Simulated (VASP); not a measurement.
# ZrTaC2 (R-3m) in VASP: further runs, part 2 of 2

VASP 6.6.1. Earlier steps stand in the parts before.

## 3. Single point, PBEsol

This run uses another cell than the first one, of 12.01 Å³/atom.

File INCAR:

```
ALGO     = Normal         # electronic algorithm
EDIFF    = 1E-7           # SCF threshold, eV
ENCUT    = 520            # plane-wave cutoff, eV
GGA      = PS             # functional
ISIF     = 2              # what is computed and relaxed
ISMEAR   = 0              # smearing method
LASPH    = True           # aspherical terms in the spheres
LCHARG   = False          # write CHGCAR
LREAL    = False          # projectors in reciprocal space
LWAVE    = False          # write WAVECAR
NBANDS   = 24             # bands
NELM     = 60             # most SCF steps
PREC     = Accurate       # precision mode
SIGMA    = 0.05           # smearing width, eV
```

File KPOINTS:

```
k-points
0
Gamma
  12 12 12
```

File POSCAR:

```
ZrTaC2
1.0
   -1.6162758821      2.7994719468      0.0000000000
   -3.2325517642      0.0000000000      0.0000000000
   -1.6162758821      0.9331573156      5.3064719008
Zr Ta C
1 1 2
Direct
    0.0000000000      0.0000000000      0.0000000000
    0.5000000000      0.5000000000      0.5000000000
    0.2452767700      0.2452767700      0.2641696900
    0.7547232300      0.7547232300      0.7358303100
```

Potentials or basis: VASP PAW PBE potentials, release 64 (Zr_sv, Ta_pv, C).

Run with:

```
> cat potpaw_PBE.64/Zr_sv/POTCAR potpaw_PBE.64/Ta_pv/POTCAR potpaw_PBE.64/C/POTCAR > POTCAR
> mpirun -np 1 vasp_std > vasp.out
```

OUTCAR:

```text
EDIFF = 1E-7
   ENCUT = 520
   GGA = PS
   ISIF = 2
   ISMEAR = 0
   LASPH = True
   LREAL = False
   NELM = 60
   PREC = Accurate

 ion  position               nearest neighbor table
   1  0.000  0.000  0.000-   4 2.33   3 2.33   4 2.33   3 2.33   3 2.33   4 2.33   2 3.24   2 3.24
                             2 3.24   2 3.24   2 3.24   2 3.24
   2  0.500  0.500  0.500-   3 2.25   4 2.25   4 2.25   3 2.25   3 2.25   4 2.25   1 3.24   1 3.24
                             1 3.24   1 3.24   1 3.24   1 3.24
   3  0.245  0.245  0.264-   2 2.25   2 2.25   2 2.25   1 2.33   1 2.33   1 2.33
   4  0.755  0.755  0.736-   2 2.25   2 2.25   2 2.25   1 2.33   1 2.33   1 2.33

  LATTYP: Found a trigonal (rhomboedric) cell.
 ALAT       =     5.6251021623
 COS(alpha) =     0.8348798206

  Lattice vectors:

 A1 = (   0.0000000000,  -1.8663146312,   5.3064719008)
 A2 = (   1.6162758821,   0.9331573156,   5.3064719008)
 A3 = (  -1.6162758821,   0.9331573156,   5.3064719008)

Analysis of symmetry for initial positions (statically):
=====================================================================
 Subroutine PRICEL returns:
 Original cell was already a primitive cell.

 Routine SETGRP: Setting up the symmetry group for a
 trigonal (rhombohedral) supercell.

 Subroutine GETGRP returns: Found 12 space group operations
 (whereof 12 operations were pure point group operations)
 out of a pool of 12 trial point group operations.

The static configuration has the point symmetry D_3d.

Analysis of symmetry for dynamics (positions and initial velocities):
=====================================================================
 Subroutine PRICEL returns:
 Original cell was already a primitive cell.

 Routine SETGRP: Setting up the symmetry group for a
 trigonal (rhombohedral) supercell.

 Subroutine GETGRP returns: Found 12 space group operations
 (whereof 12 operations were pure point group operations)
 out of a pool of 12 trial point group operations.

The dynamic configuration has the point symmetry D_3d.

 Subroutine INISYM returns: Found 12 space group operations
[... 122 lines left out ...]
  volume/ion in A,a.u.               =      12.01        81.01
  Fermi-wavevector in a.u.,A,eV,Ry     =   1.414880  2.673735 27.237300  2.001885
  Thomas-Fermi vector in A             =   2.536376
   LORBIT       =      0    0 simple, 1 ext, 2 COOP (PROOUT), +10 PAW based schemes
   GGA     = PS    functional components
   LHFCALC =     F    Hartree Fock is set to
   AEXX    =    0.0000 exact exchange contribution
   IVDW    =     0    specifies the selected vdW correction
   LEPSILON=     F    determine dielectric tensor
   LRPA    =     F    only Hartree local field effects (RPA)
 non-spin polarized calculation
 Gauss-broadening in eV      SIGMA  =   0.05
  energy-cutoff  :      520.00
  volume of cell :       48.02
 maximum number of plane-waves:      1313
   NGX = 13   NGY = 13   NGZ = 21

 number of electron      31.0000001 magnetization

 Free energy of the ion-electron system (eV)
  ---------------------------------------------------
  ext. energy  EPLUGINS =         0.00000000
  ---------------------------------------------------
  free energy    TOTEN  =       -44.28214387 eV

  energy without entropy =      -44.28008328  energy(sigma->0) =      -44.28111357

 E-fermi :   9.1176     XC(G=0): -12.7818

 val. band max:        9.1130162523   @ k =  -0.4167   0.4167   0.1667
 cond. band min:       9.1240329609   @ k =   0.5000   0.3333  -0.0000
 fundamental gap:      0.0110167087
 Fermi energy:         9.1175901166

 k-point     1 :       0.0000    0.0000    0.0000
  band No.  band energies     occupation
      1     -39.4414      2.00000
      2     -25.9123      2.00000
      3     -25.7003      2.00000
      4     -25.7003      2.00000
      5     -17.7253      2.00000
      6     -17.1989      2.00000
[... 637 lines left out ...]
     23      15.5494      0.00000
     24      17.0255      0.00000

 [... further k-points ...]

------------------------ aborting loop because EDIFF is reached ----------------------------------------

  FORCE on cell =-STRESS in cart. coord.  units (eV):
  Direction    XX          YY          ZZ          XY          YZ          ZX
  --------------------------------------------------------------------------------------
  -------------------------------------------------------------------------------------
  Total       -1.6923787     -1.6923787     -1.6705571      0.0000000      0.0000000     -0.0000000
  in kB      -56.4651719    -56.4651719    -55.7371082      0.0000000      0.0000000     -0.0000000
  external PRESSURE =     -56.2224840 kB  Pullay stress =       0.0000000 kB

 VOLUME and BASIS-vectors are now :
 -----------------------------------------------------------------------------
  energy-cutoff  :      520.00
  volume of cell :       48.02
      direct lattice vectors                 reciprocal lattice vectors
    -1.616275882  2.799471947  0.000000000     0.000000000  0.357210224 -0.062816376
    -3.232551764  0.000000000  0.000000000    -0.309353128 -0.178605112 -0.062816376
    -1.616275882  0.933157316  5.306471901     0.000000000  0.000000000  0.188449128

 POSITION                                       TOTAL-FORCE (eV/Angst)
 -----------------------------------------------------------------------------------
      0.00000      0.00000      0.00000         0.000000      0.000000      0.000000
     -3.23255      1.86631      2.65324         0.000000     -0.000000      0.000000
     -1.61628      0.93316      1.40181         0.000000      0.000000     -0.026603
     -4.84883      2.79947      3.90466        -0.000000     -0.000000      0.026603
 -----------------------------------------------------------------------------------
    total drift:                               -0.000000     -0.000000     -0.000000

  FREE ENERGIE OF THE ION-ELECTRON SYSTEM (eV)
  ---------------------------------------------------
  free  energy   TOTEN  =       -44.2821438650 eV

  energy  without entropy=      -44.2800832804  energy(sigma->0) =      -44.28111357
```

OSZICAR:

```text
N       E                     dE             d eps       ncg     rms          rms(c)
DAV:   1     0.240466422601E+03    0.24047E+03   -0.16465E+04  9080   0.130E+03
DAV:   2    -0.373274603720E+02   -0.27779E+03   -0.26384E+03 10784   0.372E+02
DAV:   3    -0.504745148179E+02   -0.13147E+02   -0.12977E+02 13768   0.732E+01
DAV:   4    -0.509570965074E+02   -0.48258E+00   -0.48218E+00 12480   0.112E+01
DAV:   5    -0.509630134826E+02   -0.59170E-02   -0.59167E-02 12960   0.121E+00    0.326E+01
DAV:   6    -0.444536471551E+02    0.65094E+01   -0.27764E+01 10848   0.281E+01    0.122E+01
DAV:   7    -0.443334041562E+02    0.12024E+00   -0.14251E+00 11800   0.643E+00    0.770E+00
DAV:   8    -0.442927972178E+02    0.40607E-01   -0.23937E-01 11760   0.330E+00    0.543E-01
DAV:   9    -0.442823319111E+02    0.10465E-01   -0.30281E-02 11344   0.114E+00    0.410E-01
DAV:  10    -0.442824336794E+02   -0.10177E-03   -0.91749E-03 11936   0.520E-01    0.315E-01
DAV:  11    -0.442821561064E+02    0.27757E-03   -0.17757E-03 11288   0.262E-01    0.399E-02
DAV:  12    -0.442821444765E+02    0.11630E-04   -0.84544E-05 10832   0.741E-02    0.265E-02
DAV:  13    -0.442821439282E+02    0.54823E-06   -0.43762E-06 13016   0.145E-02    0.600E-03
DAV:  14    -0.442821438650E+02    0.63225E-07   -0.51248E-07 11128   0.443E-03
   1 F= -.44282144E+02 E0= -.44281114E+02  d E =-.206058E-02
```

stdout:

```text
POSCAR found type information on POSCAR ZrTaC
 POSCAR found :  3 types and       4 ions
 scaLAPACK will be used
 -----------------------------------------------------------------------------
|                                                                             |
|                                                                             |
|     You enforced a specific xc type in the INCAR file but a different       |
|     I HOPE YOU KNOW WHAT YOU ARE DOING!                                     |
|                                                                             |
 -----------------------------------------------------------------------------

 LDA part: xc-table for (Slater+PW92), standard interpolation
 POSCAR, INCAR and KPOINTS ok, starting setup
 FFT: planning ... GRIDC
 FFT: planning ... GRID_SOFT
 FFT: planning ... GRID
 WAVECAR not read
 entering main loop
```

Wall time 78 s (1 thread of AMD EPYC 9R45 (Zen 5), shared host); peak memory 0.31 GiB.

Results:

| Property | Result |
| --- | --- |
| Free energy | -44.2821 eV |
| Pressure | -5.6 GPa |
| Largest force | 0.027 eV/Å |
| Band gap on the k mesh | zero (an odd number of electrons rules out a gap without spin polarisation) |

Forces on the atoms (eV/Å):
```
Zr   0.000  0.000  0.000
Ta   0.000  0.000  0.000
C    0.000  0.000 -0.027
C    0.000  0.000  0.027
```

Caveat: the cell stands under tension; the PAW data sets were made with another functional, which shifts forces and pressure a little; spin-orbit coupling is left out, which moves the levels of the heavy elements; an odd number of electrons without spin polarisation forces a metal; a magnetic or distorted state may lie lower.

The gap in the log of VASP goes by the Fermi energy; the results here count the filled bands.